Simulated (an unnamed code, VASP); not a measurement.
# AgI (Iodargyrite): VASP beside the unnamed code, part 2 of 2

One calculation is typed for both programs; each brings its own data sets. How far apart do they land? The cell is taken from a series of runs on this material, whose earlier steps may have relaxed, scaled, displaced or heated it; both programs get it as it stands.

VASP 6.6.1 and the unnamed code.

So far: The structure; VASP: zone-centre phonons, PBE.

## 3. The unnamed code: zone-centre phonons, PBE

Level of this step: the unnamed code beside VASP: Kohn-Sham DFT, plane waves, PBE (unnamed code).

The unnamed code runs on its default PAW (the set named soft_2) files.

The same cell, functional and mesh now go to the unnamed code, which takes its cutoff from its data sets.

File input.yaml:

```yaml
crystal:
  lattice:
    - [4.6851566737, 0.0, 0.0]
    - [-2.3425783368, 4.0574647002, 0.0]
    - [0.0, 0.0, 7.6631062173]
  atoms:
    - { symbol: Ag, position: [0.6666666667, 0.3333333333, 0.6276225932] }
    - { symbol: Ag, position: [0.3333333333, 0.6666666667, 0.1276225932] }
    - { symbol: I, position: [0.6666666667, 0.3333333333, 0.0023774068] }
    - { symbol: I, position: [0.3333333333, 0.6666666667, 0.5023774068] }
kpoints:
  mp_grid: { grid: [6, 6, 4] }
hamiltonian:
  xc: pbe
scf:
  occupations: { method: fixed }
output:
  eigenvalues: true
phonons:
  method: fd
  supercell: [1, 1, 1]
  amplitude: 0.01
```

Command:

```console
> dft run input.yaml --threads 8 --pin off --max-ram 14336MiB --backend cpu --events-out ev --progress --plain --runs-dir out
```

Numbers of over 12 decimals in the logs are rounded to 6 here.

The log of the run:

```text
Engine: dft, x86_64-unknown-linux-gnu
Pseudopotentials: kind: paw
Pseudopotential: Ag, paw, valence charge 19, recommended cutoff 420 eV (normal), Ag.paw
Pseudopotential: I, paw, valence charge 17, recommended cutoff 420 eV (normal), I.paw
Functional definition: PBE
  parameter kappa = 0.804
  parameter beta = 0.066725
  exchange = pbe_x(kappa = kappa, mu = beta*pi^2/3)
  correlation = pbe_c(beta = beta)
Crystal: 4 atoms, lattice volume = 145.675 Å³
Basis set: ecut = 420 eV, 2839 PW (Γ), exchange–correlation on 64×64×108 points (8 copies of the dense FFT grid, shifted against one another)
Bands: 44, of which v1, the nominal top of the filled ones, is band 36 counted from 1 (35 counted from 0)
Symmetry: 12 space group operations
k-points: 21 of 144 (time reversal used)
Non-local potential: Ag, projectors of the file, l = 0: 3, l = 1: 2, l = 2: 2, l = 3: 1
Non-local potential: I, projectors of the file, l = 0: 2, l = 1: 2, l = 2: 2, l = 3: 2
PAW form: soft (Blöchl's): semilocal exchange-correlation on the pseudo side does not see the compensation charge
PAW one-centre angular grid: Ag, 590 points (default); XC on 64 Gauss nodes
PAW one-centre angular grid: I, 590 points (default); XC on 64 Gauss nodes
Initial density: superposition of atomic densities (neutral atoms: chi_scale 0, normalization atom), corrected by the library's trained network
Initial wavefunctions: pseudopotential atomic-orbital guess
Functional: x = pbe(κ = 0.804, μ = 0.219515), c = pbe(β = 0.066725)
SCF iter   1: F=—  HF=-30208.009772 eV  |F-HF|=—  |Δ(HF+E_count)|=         —  Δρ=9.20e-4  dr2=2.23e-3  ethr=1.77e-3  ⟨swp⟩=5.2  Hψ=3093  notcnv=0  defer=124
preconditioner: auto → Resta (q_TF=auto, 2.426 Å⁻¹)  ε∞=4.9  [insulator: Δε(μ)=1.359 eV  Ē_g=9.406 eV  n_scr=34 (ndim 8)  ℏωp=18.5 eV  f_vac=0.237  ε∞_Penn≈4.9]
SCF iter   2: F=—  HF=-30208.010522 eV  |F-HF|=—  |Δ(HF+E_count)|=   7.49e-4  Δρ=6.12e-4  dr2=9.16e-4  ethr=3.09e-6  ⟨swp⟩=3.1  Hψ=1667  notcnv=0  defer=126
SCF iter   3: F=—  HF=-30208.010597 eV  |F-HF|=—  |Δ(HF+E_count)|=   7.54e-5  Δρ=4.50e-4  dr2=2.33e-4  ethr=1.27e-6  ⟨swp⟩=2.0  Hψ=1615  notcnv=0  defer=126
SCF iter   4: F=—  HF=-30208.010568 eV  |F-HF|=—  |Δ(HF+E_count)|=   2.87e-5  Δρ=1.28e-4  dr2=2.23e-5  ethr=3.24e-7  ⟨swp⟩=2.0  Hψ=1491  notcnv=0  defer=125
SCF iter   5: F=—  HF=-30208.010570 eV  |F-HF|=—  |Δ(HF+E_count)|=   1.99e-6  Δρ=4.53e-5  dr2=4.57e-6  ethr=3.10e-8  ⟨swp⟩=2.0  Hψ=1171  notcnv=0  defer=122
SCF iter   6: F=—  HF=-30208.010585 eV  |F-HF|=—  |Δ(HF+E_count)|=   1.52e-5  Δρ=1.19e-5  dr2=2.81e-7  ethr=6.35e-9  ⟨swp⟩=2.0  Hψ=1238  notcnv=0  defer=120
SCF iter   7: F=—  HF=-30208.010586 eV  |F-HF|=—  |Δ(HF+E_count)|=   5.32e-7  Δρ=7.98e-6  dr2=1.07e-7  ethr=3.91e-10  ⟨swp⟩=2.0  Hψ=1447  notcnv=0  defer=122
SCF iter   8: F=—  HF=-30208.010586 eV  |F-HF|=—  |Δ(HF+E_count)|=   7.84e-8  Δρ=1.84e-6  dr2=4.94e-9  ethr=1.48e-10  ⟨swp⟩=2.0  Hψ=1237  notcnv=0  defer=122
SCF iter   9: F=-30208.010586 eV  HF=-30208.010586 eV  |F-HF|=3.97e-10  |Δ(HF+E_count)|=   7.83e-9  Δρ=6.73e-7  dr2=6.61e-10  ethr=1.39e-12  ⟨swp⟩=14.3  Hψ=5271  notcnv=0
SCF 1 converged in 9 iterations: F = -30208.010586 eV  dr2 = 6.61e-10
  greatest PAW one-centre occupation: 1.000 electrons in one spin orbital (limit 2), on the Ag atom at site 1 (counted from 0), in its partial waves of l = 0
Symmetry: 2 space group operations
k-points: 47 of 144 (time reversal used)
Initial density: handed on by an earlier stage of this run
Initial wavefunctions: those handed on with the density
iter 1 solved again at ethr=2.87e-7 eV; its pass at ethr=3.10e-3 eV (dr2=2.07e-4 eV) is discarded
[...]
preconditioner: auto → Resta (q_TF=auto, 2.426 Å⁻¹)  ε∞=4.9  [insulator: Δε(μ)=1.365 eV  Ē_g=9.389 eV  n_scr=34 (ndim 8)  ℏωp=18.5 eV  f_vac=0.235  ε∞_Penn≈4.9]
[...]
SCF 2 converged in 8 iterations: F = -30208.010489 eV  dr2 = 3.29e-11
[...]
preconditioner: auto → Resta (q_TF=auto, 2.426 Å⁻¹)  ε∞=4.9  [insulator: Δε(μ)=1.364 eV  Ē_g=9.388 eV  n_scr=34 (ndim 8)  ℏωp=18.5 eV  f_vac=0.235  ε∞_Penn≈4.9]
[...]
SCF 3 converged in 5 iterations: F = -30208.010496 eV  dr2 = 1.94e-11
  greatest PAW one-centre occupation: 1.000 electrons in one spin orbital (limit 2), on the Ag atom at site 0 (counted from 0), in its partial waves of l = 0
[...]
preconditioner: auto → Resta (q_TF=auto, 2.426 Å⁻¹)  ε∞=4.9  [insulator: Δε(μ)=1.364 eV  Ē_g=9.389 eV  n_scr=34 (ndim 8)  ℏωp=18.5 eV  f_vac=0.235  ε∞_Penn≈4.9]
[...]
SCF iter   5: F=—  HF=-30208.010462 eV  |F-HF|=—  |Δ(HF+E_count)|=   2.52e-8  Δρ=3.17e-6  dr2=1.98e-8  ethr=3.65e-10  ⟨swp⟩=2.0  Hψ=3517  notcnv=0  defer=265
SCF iter   6: F=—  HF=-30208.010462 eV  |F-HF|=—  |Δ(HF+E_count)|=   1.43e-8  Δρ=1.13e-6  dr2=2.79e-9  ethr=2.75e-11  ⟨swp⟩=2.0  Hψ=3213  notcnv=0  defer=265
SCF iter   7: F=—  HF=-30208.010462 eV  |F-HF|=—  |Δ(HF+E_count)|=   3.44e-9  Δρ=2.98e-7  dr2=1.72e-10  ethr=3.87e-12  ⟨swp⟩=2.0  Hψ=3147  notcnv=0  defer=265
SCF iter   8: F=-30208.010462 eV  HF=-30208.010462 eV  |F-HF|=2.91e-11  |Δ(HF+E_count)|=  2.76e-10  Δρ=1.35e-7  dr2=2.94e-11  ethr=1.00e-12  ⟨swp⟩=4.7  Hψ=6515  notcnv=0
SCF 4 converged in 8 iterations: F = -30208.010462 eV  dr2 = 2.94e-11
iter 1 solved again at ethr=1.76e-10 eV; its pass at ethr=3.10e-3 eV (dr2=1.27e-7 eV) is discarded
SCF iter   1: F=—  HF=-30208.010450 eV  |F-HF|=—  |Δ(HF+E_count)|=         —  Δρ=1.14e-5  dr2=7.81e-8  ethr=1.76e-10  ⟨swp⟩=3.2  Hψ=8668  notcnv=0  defer=238
preconditioner: auto → Resta (q_TF=auto, 2.426 Å⁻¹)  ε∞=4.9  [insulator: Δε(μ)=1.366 eV  Ē_g=9.388 eV  n_scr=34 (ndim 8)  ℏωp=18.5 eV  f_vac=0.235  ε∞_Penn≈4.9]
SCF iter   2: F=—  HF=-30208.010457 eV  |F-HF|=—  |Δ(HF+E_count)|=   7.69e-6  Δρ=5.75e-6  dr2=1.62e-8  ethr=1.08e-10  ⟨swp⟩=2.0  Hψ=3046  notcnv=0  defer=238
SCF iter   3: F=—  HF=-30208.010457 eV  |F-HF|=—  |Δ(HF+E_count)|=   3.14e-9  Δρ=1.15e-6  dr2=1.15e-9  ethr=2.25e-11  ⟨swp⟩=2.0  Hψ=3000  notcnv=0  defer=238
SCF iter   4: F=—  HF=-30208.010457 eV  |F-HF|=—  |Δ(HF+E_count)|=  3.27e-10  Δρ=2.93e-7  dr2=1.59e-10  ethr=1.59e-12  ⟨swp⟩=2.0  Hψ=3376  notcnv=0  defer=238
SCF iter   5: F=-30208.010457 eV  HF=-30208.010457 eV  |F-HF|=5.09e-11  |Δ(HF+E_count)|=  1.46e-10  Δρ=1.09e-7  dr2=3.32e-11  ethr=1.00e-12  ⟨swp⟩=4.6  Hψ=6523  notcnv=0
SCF 5 converged in 5 iterations: F = -30208.010457 eV  dr2 = 3.32e-11
SCF converged after 9 iterations
Free energy (F): -30208.010586 eV
Harris-Foulkes:  -30208.010586 eV  (|F-HF|=3.97e-10)
Internal energy: -30208.010586 eV  (E = F + TS)
E sigma→0 (E₀):  -30208.010586 eV
Fermi energy:    5.923436 eV
--- Per-component energies (eV) ---
  E_band       = -1606.017988
  E_kinetic    = 1432.460579
  E_local      = -11309.560730  (includes V_loc(G=0)·N_el)
  E_nonlocal   = -15.874556
  E_hartree    = 5336.985087
  E_xc         = -622.161213
  E_vxc        = -721.883145  (∫ρ·V_xc dr)
  E_paw        = -17442.320301  (= ΣΔE_a)
  E_vpaw       = -1665.132621  (= ΣTr[D̂ρ^β])
  E_aug_tail   = 0.000534  (compensation charges beyond the density's cutoff)
  E_ewald      = -7587.539985
  E_smearing   = -0.000000  (= −TS)
  E_closure    = 0.000000  (closes the sum)
  Σ components = -30208.010586   (vs F -30208.010586, Δ=0.00e0)
--- Forces (eV/Å), atoms counted from 1 ---
  atom   1  Ag     0.00000000     0.00000000    -0.00062973
  atom   2  Ag    -0.00000000    -0.00000000    -0.00062973
  atom   3  I      0.00000000     0.00000000     0.00063166
  atom   4  I     -0.00000000    -0.00000000     0.00063166
  max |Σ_I F_I| component: 3.86e-6 eV/Å
--- Band table (eV; the first three rows and the last of 21) ---
  k-point 0: bands = [... 32 lower, 5.2888, 5.8656, 5.9234, 5.9234, 7.2900, 8.5962, 11.7856, 11.7856, ... 4 higher]
  k-point 1: bands = [... 32 lower, 5.3779, 5.3779, 5.8262, 5.8262, 7.9095, 8.6354, 11.5737, 11.8500, ... 4 higher]
  k-point 2: bands = [... 32 lower, 5.5980, 5.5980, 5.5980, 5.5980, 8.5586, 8.5586, 11.5757, 11.5757, ... 4 higher]
  k-point 20: bands = [... 32 lower, 4.1996, 4.1996, 4.9129, 4.9129, 9.8352, 9.8352, 11.6966, 11.6966, ... 4 higher]
--- Phonons: 4 displaced members + reference (amplitude 0.01 Å, Σ member SCF iterations 26) ---
  symmetry images taken by strict's conditions (phonons.symmetry_images: auto; settled by no image being taken that strict refuses)
  ASR residual: 4.006e-4 → 0.000e0 eV/Å²; symmetrization residual: 3.537e-4 eV/Å²
  largest component of a force at the reference: 6.3e-4 eV/Å
  ASR residual per site (eV/Å²): 3.70e-4 3.70e-4 4.01e-4 4.01e-4
  Γ frequencies (cm⁻¹): 0.00 0.00 0.00 21.13 21.13 71.73 89.61 90.96 90.96 95.42 95.42 109.15
  density of states and harmonic sums: on the 15×15×8 q-mesh, interpolated from the force constants of a 1×1×1 supercell (no non-analytic term)
  largest difference from the sums on the solved wave vectors: F 6.58e-1 eV, S 9.16e-4 and C_V 2.58e-4 eV/K
  zero-point energy: 0.050150 eV/cell   skipped modes (ω ≤ 0): 3   left out of the sums: 1.39e-4 of the cell's modes: C_V's classical limit lies that fraction below 3 k_B per atom; for a crystal, a wire or a layer, F and S can be off by more, and a phonons.interpolated_qmesh denser along its periods is the remedy for the sampling
```

It took 16 s on 8 threads of Intel Xeon at 2.70GHz, shared host; peak memory 0.74 GiB.

Reading the cycles: dr2 is the Hartree energy of the density residual (eV), the measure of convergence; HF is the Harris–Foulkes estimate of the energy, which meets the free energy F at convergence.

## 4. Comparison

Known differences besides the potentials themselves: fixed occupations in the unnamed code, narrow Gaussian smearing in VASP; the data sets hold 72 valence electrons in the unnamed code (on its default PAW (the set named soft_2) files) and 36 in VASP; the cutoff is 420 eV in the unnamed code and 500 eV in VASP. Total energies have different zeros and are not compared.

Both answers:

| quantity | unnamed code | VASP | difference |
| --- | --- | --- | --- |
| optical mode 1 to 2 (cm⁻¹) | 21.1 | 20.6 | +0.6 |
| optical mode 3 (cm⁻¹) | 71.7 | 71.5 | +0.34 % |
| optical mode 4 (cm⁻¹) | 89.6 | 89.1 | +0.53 % |
| optical mode 5 to 6 (cm⁻¹) | 91.0 | 90.3 | +0.70 % |
| optical mode 7 to 8 (cm⁻¹) | 95.4 | 94.8 | +0.66 % |
| optical mode 9 (cm⁻¹) | 109.2 | 109.0 | +0.17 % |

Modes are paired by rising frequency, not by their patterns, so a pair may set unlike modes beside each other; they are those without the splitting of longitudinal modes.

## 5. Outcome

* r.m.s. difference of the optical zone-centre modes, each program's sorted by frequency (zone-centre phonons, PBE): 0.53 cm⁻¹
* difference in optical mode 5 to 6 (zone-centre phonons, PBE): +0.7 %

The r.m.s. difference of the optical zone-centre modes, each program's sorted by frequency is 0.53 cm⁻¹ (zone-centre phonons, PBE). The data sets hold unlike numbers of valence electrons (72 in the unnamed code and 36 in VASP), so part of the differences may come from the potentials. Among the rows given in per cent, the largest difference of the zone-centre phonons, PBE pair is in optical mode 5 to 6, +0.7 %. Such differences can come from data sets, numerical settings and the points named under the comparisons, not from the functional's error against experiment.

[Lines on the potential files, build, host, timing and source positions are cut from VASP's logs without a mark.]

[Logs are printed without paths, hosts, clocks, repeated set-up lines and the standing remarks that a program may print on its own settings, such as how far it seeks lower states.]

[Hosts, paths, dates, database ids (printed as entryN), source tags and the programs' standing remarks are cut or masked in the printed files.]

[VASP runs that did not converge can be left out without a line of their own.]
